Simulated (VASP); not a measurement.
# LaBr3 (P6_3/m) in VASP: electric field gradients with PBE+U

Aim: the electric field gradients of LaBr3 with PBE+U.

Everything below comes from runs of VASP 6.6.1. Logs are shortened: lines on timing, memory, paths and dates and some standing lists are left out, and cuts for length are marked.

## Step 1: The undisturbed crystal

The structure is hexagonal, space group P6_3/m (No. 176). The conventional cell has a = 7.965 Å, b = 7.965 Å, c = 4.512 Å, α = 90.00°, β = 90.00°, γ = 120.00°. Around La (site symmetry -6) lie 9 Br at 3.09 to 3.16 Å. Around Br (site symmetry m) lie 3 La at 3.09 to 3.16 Å.

## Step 2: Electric field gradients, PBE+U (cell strained at random at fixed volume)

INCAR reads:

```
ALGO = Normal
EDIFF = 1E-8
ENCUT = 520
GGA = PE
ISIF = 2
ISMEAR = -5
LASPH = F
LCHARG = F
LDAU = T
LDAUJ = 0.5 0
LDAUL = 3 -1
LDAUPRINT = 1
LDAUTYPE = 2
LDAUU = 4 0
LEFG = T
LMAXMIX = 6
LREAL = F
LWAVE = F
NELM = 80
PREC = Accurate
SIGMA = 0.05
```

KPOINTS reads:

```
k-points
0
Gamma
  4 4 6
```

POSCAR reads:

```
LaBr3
1.0
    8.0493080000     -0.1032520000      0.0251690000
   -4.1140720000      6.8487180000      0.0428650000
    0.0142580000      0.0362700000      4.5317330000
La Br
2 6
Direct
    0.6666666667      0.3333333333      0.7500000000
    0.3333333333      0.6666666667      0.2500000000
    0.2987799999      0.9137200000      0.7500000000
    0.9137200000      0.6149400001      0.2500000000
    0.6149400001      0.7012200001      0.7500000000
    0.7012200001      0.0862800000      0.2500000000
    0.0862800000      0.3850599999      0.7500000000
    0.3850599999      0.2987799999      0.2500000000
```

Potentials or basis: VASP PAW PBE potentials, release 64 (La, Br).

Command:

```bash
> cat potpaw_PBE.64/La/POTCAR potpaw_PBE.64/Br/POTCAR > POTCAR
> mpirun -np 1 vasp_std > vasp.out
```

OUTCAR:

```text
EDIFF = 1E-8
   ENCUT = 520
   GGA = PE
   ISIF = 2
   ISMEAR = -5
   LASPH = F
   LREAL = F
   NELM = 80
   PREC = Accurate

 ion  position               nearest neighbor table
   1  0.667  0.333  0.750-   4 3.05   3 3.09   6 3.10   4 3.10   8 3.10   8 3.13   6 3.13   5 3.18
                             7 3.18
   2  0.333  0.667  0.250-   7 3.05   6 3.09   3 3.10   7 3.10   5 3.10   5 3.13   3 3.13   8 3.18
                             4 3.18
   3  0.299  0.914  0.750-   1 3.09   2 3.10   2 3.13
   4  0.914  0.615  0.250-   1 3.05   1 3.10   2 3.18
   5  0.615  0.701  0.750-   2 3.10   2 3.13   1 3.18
   6  0.701  0.086  0.250-   2 3.09   1 3.10   1 3.13
   7  0.086  0.385  0.750-   2 3.05   2 3.10   1 3.18
   8  0.385  0.299  0.250-   1 3.10   1 3.13   2 3.18

  LATTYP: Found a triclinic cell.
 ALAT       =     7.8097389558
 B/A-ratio  =     1.0307655088
 C/A-ratio  =     0.5802883549
 COS(alpha) =     0.0061696793
 COS(beta)  =     0.0172090315
 COS(gamma) =     0.4927932006

  Lattice vectors:

 A1 = (  -3.9352360000,  -6.7454660000,  -0.0680340000)
 A2 = (  -8.0493080000,   0.1032520000,  -0.0251690000)
 A3 = (  -0.0142580000,  -0.0362700000,  -4.5317330000)

Analysis of symmetry for initial positions (statically):
=====================================================================
 Subroutine PRICEL returns:
 Original cell was already a primitive cell.

 Routine SETGRP: Setting up the symmetry group for a
 triclinic supercell.

 Subroutine GETGRP returns: Found  2 space group operations
 (whereof  2 operations were pure point group operations)
 out of a pool of  2 trial point group operations.

The static configuration has the point symmetry S_2 .

Analysis of symmetry for dynamics (positions and initial velocities):
=====================================================================
 Subroutine PRICEL returns:
 Original cell was already a primitive cell.

 Routine SETGRP: Setting up the symmetry group for a
 triclinic supercell.

 Subroutine GETGRP returns: Found  2 space group operations
 (whereof  2 operations were pure point group operations)
 out of a pool of  2 trial point group operations.
[... 260 lines left out ...]
      2     -29.6524      2.00000
      3     -13.6377      2.00000
      4     -13.5855      2.00000
      5     -13.4055      2.00000
      6     -13.3884      2.00000
[... 973 lines left out ...]
     37       6.4592      0.00000
     38       6.5515      0.00000

 [... further k-points ...]
[... 5 lines left out ...]
  --------------------------------------------------------------------------------------
  -------------------------------------------------------------------------------------
  Total        1.8080399      3.5275600      2.5035766      0.8813432     -0.7454943     -0.2922284
  in kB       11.6863474     22.8005434     16.1819805      5.6966019     -4.8185360     -1.8888317
  external PRESSURE =      16.8896237 kB  Pullay stress =       0.0000000 kB

 VOLUME and BASIS-vectors are now :
 -----------------------------------------------------------------------------
  energy-cutoff  :      520.00
  volume of cell :      247.88
      direct lattice vectors                 reciprocal lattice vectors
     8.049308000 -0.103252000  0.025169000     0.125202226  0.075216071 -0.000995915
    -4.114072000  6.848718000  0.042865000     0.001891339  0.147156278 -0.001183725
     0.014258000  0.036270000  4.531733000    -0.000713256 -0.001809676  0.220682862

 POSITION                                       TOTAL-FORCE (eV/Angst)
 -----------------------------------------------------------------------------------
      4.00554      2.24127      3.42987        -0.095005      0.014150      0.014365
     -0.05605      4.54046      1.16990         0.095005     -0.014150     -0.014365
     -1.34344      6.25416      3.44549        -0.028945     -0.026491      0.004876
      4.82847      4.12627      1.18229         0.061596      0.140213     -0.045808
      2.07567      4.76617      3.44433         0.059279      0.096154     -0.046266
      5.29294      0.52757      1.15428         0.028945      0.026491     -0.004876
     -0.87898      2.65546      3.41748        -0.061596     -0.140213      0.045808
      1.87383      2.01557      1.15543        -0.059279     -0.096154      0.046266
 -----------------------------------------------------------------------------------
    total drift:                               -0.000000      0.000000      0.000000

  FREE ENERGIE OF THE ION-ELECTRON SYSTEM (eV)
  ---------------------------------------------------
  free  energy   TOTEN  =       -35.2942530325 eV

  energy  without entropy=      -35.2942530325  energy(sigma->0) =      -35.29425303

 Electric field gradients (V/A^2)
---------------------------------------------------------------------
 ion       V_xx      V_yy      V_zz      V_xy      V_xz      V_yz
---------------------------------------------------------------------
   1      23.984     9.341   -33.325    -8.551     3.996    10.928
   2      23.984     9.341   -33.325    -8.551     3.996    10.928
   3     -76.608    62.399    14.210   -19.777     4.581     4.464
   4       9.438   -33.464    24.026    66.225     1.213     2.147
   5      56.660   -74.361    17.701   -61.522     0.182     6.474
   6     -76.608    62.399    14.210   -19.777     4.581     4.464
   7       9.438   -33.464    24.026    66.225     1.213     2.147
   8      56.660   -74.361    17.701   -61.522     0.182     6.474
---------------------------------------------------------------------

 Electric field gradients after diagonalization (V/A^2)
 (convention: |V_zz| > |V_xx| > |V_yy|)
----------------------------------------------------------------------
 ion       V_xx      V_yy      V_zz     asymmetry (V_yy - V_xx)/ V_zz
----------------------------------------------------------------------
   1      27.935     8.609   -36.545       0.529
   2      27.935     8.609   -36.545       0.529
   3      65.439    14.212   -79.650       0.643
   4      57.749    23.887   -81.635       0.415
   5      81.097    17.941   -99.038       0.638
   6      65.439    14.212   -79.650       0.643
   7      57.749    23.887   -81.635       0.415
   8      81.097    17.941   -99.038       0.638
----------------------------------------------------------------------

           NMR quadrupolar parameters

 Cq : quadrupolar parameter    Cq=e*Q*V_zz/h
 eta: asymmetry parameters     (V_yy - V_xx)/ V_zz
 Q  : nuclear electric quadrupole moment in mb (millibarn)
----------------------------------------------------------------------
 ion       Cq(MHz)       eta       Q (mb)
----------------------------------------------------------------------
   1      -0.088       0.529       1.000
   2      -0.088       0.529       1.000
   3      -0.193       0.643       1.000
   4      -0.197       0.415       1.000
   5      -0.239       0.638       1.000
   6      -0.193       0.643       1.000
   7      -0.197       0.415       1.000
   8      -0.239       0.638       1.000
----------------------------------------------------------------------
```

stdout:

```text
POSCAR found type information on POSCAR LaBr
 POSCAR found :  2 types and       8 ions
 scaLAPACK will be used
 LDA part: xc-table for (Slater+PW92), standard interpolation
 POSCAR, INCAR and KPOINTS ok, starting setup
 FFT: planning ... GRIDC
 FFT: planning ... GRID_SOFT
 FFT: planning ... GRID
 WAVECAR not read
 entering main loop
ion   1
     0.0000602     0.0258485    -0.0076758    -0.2600709    -0.0039532    -0.0230385
     0.0000829     0.0258485    -0.0076758    -0.2600709    -0.0039532    -0.0230385
     0.0001141     0.0258485    -0.0076758    -0.2600709    -0.0039532    -0.0230385
     0.0001572     0.0258485    -0.0076758    -0.2600709    -0.0039532    -0.0230385

     0.0000602     7.8887936   -10.0537277    26.5197404    -3.6768187    -6.7609164
     0.0000829     7.8878913   -10.0525271    26.5165385    -3.6763831    -6.7601674
     0.0001141     7.8864897   -10.0506581    26.5115595    -3.6757053    -6.7590049
     0.0001572     7.8843224   -10.0477623    26.5038531    -3.6746553    -6.7572092
[... 67 lines left out ...]
ion   8
     0.0000501     0.7894688    -0.1005122    -0.1772229    -0.0219744    -0.9024879
     0.0000689     0.7894687    -0.1005122    -0.1772229    -0.0219744    -0.9024879
     0.0000949     0.7894687    -0.1005122    -0.1772229    -0.0219744    -0.9024879
     0.0001307     0.7894687    -0.1005122    -0.1772229    -0.0219744    -0.9024879

     0.0000501    56.0501221    -5.9273613   -13.9476530    -0.1911544   -59.7545406
     0.0000689    56.0486764    -5.9272087   -13.9472979    -0.1911482   -59.7529919
     0.0000949    56.0463403    -5.9269619   -13.9467245    -0.1911381   -59.7504884
     0.0001307    56.0425839    -5.9265650   -13.9458030    -0.1911216   -59.7464616
```

It took 9.2 min on 1 thread of Intel Xeon 6975P-C (Granite Rapids), shared host; peak memory 0.61 GiB.

What came out:

* Free energy: -35.2943 eV
* Pressure: 1.7 GPa
* Largest force: 0.160 eV/Å
* Band gap on the k mesh: 3.53 eV, direct

Forces on the atoms (eV/Å):
```
La  -0.095  0.014  0.014
La   0.095 -0.014 -0.014
Br  -0.029 -0.026  0.005
Br   0.062  0.140 -0.046
Br   0.059  0.096 -0.046
Br   0.029  0.026 -0.005
Br  -0.062 -0.140  0.046
Br  -0.059 -0.096  0.046
```

Stress tensor (GPa, compression positive):
```
 1.17  0.57 -0.19
 0.57  2.28 -0.48
-0.19 -0.48  1.62
```

Levels at points of the mesh, in eV from the valence-band top:
```tsv
k point	band 30	band 31	band 32	band 33	band 34	band 35
(0.00, 0.00, 0.00)	-0.18	-0.11	0.00	3.53	3.86	3.89
(0.50, 0.00, 0.00)	-0.60	-0.40	-0.04	3.70	3.89	4.02
(0.00, 0.50, 0.00)	-0.58	-0.41	-0.09	3.68	3.92	4.03
(0.50, 0.50, 0.00)	-0.64	-0.27	-0.13	3.68	3.91	4.03
(0.00, 0.00, 0.50)	-0.64	-0.56	-0.53	4.28	4.28	4.37
(0.50, 0.00, 0.50)	-0.56	-0.35	-0.33	4.27	4.28	4.39
(0.00, 0.50, 0.50)	-0.54	-0.31	-0.25	4.25	4.26	4.38
(0.50, 0.50, 0.50)	-0.56	-0.34	-0.29	4.26	4.28	4.36
```

Electric field gradients, principal values (V/Å²):
```csv
atom,Vxx,Vyy,Vzz
1 La,8.609,27.935,-36.545
2 La,8.609,27.935,-36.545
3 Br,14.212,65.439,-79.650
4 Br,23.887,57.749,-81.635
5 Br,17.941,81.097,-99.038
6 Br,14.212,65.439,-79.650
7 Br,23.887,57.749,-81.635
8 Br,17.941,81.097,-99.038
```

Eigenvalues of the final occupation matrices:
```tsv
site	spin	trace	eigenvalues
site 1 f	1	0.05	0.00 0.00 0.01 0.01 0.01 0.01 0.01
site 1 f	2	0.05	0.00 0.00 0.01 0.01 0.01 0.01 0.01
site 2 f	1	0.05	0.00 0.00 0.01 0.01 0.01 0.01 0.01
site 2 f	2	0.05	0.00 0.00 0.01 0.01 0.01 0.01 0.01
```

Caveat: spin-orbit coupling is left out, which moves the levels of the heavy elements. A k mesh can miss the band edges.
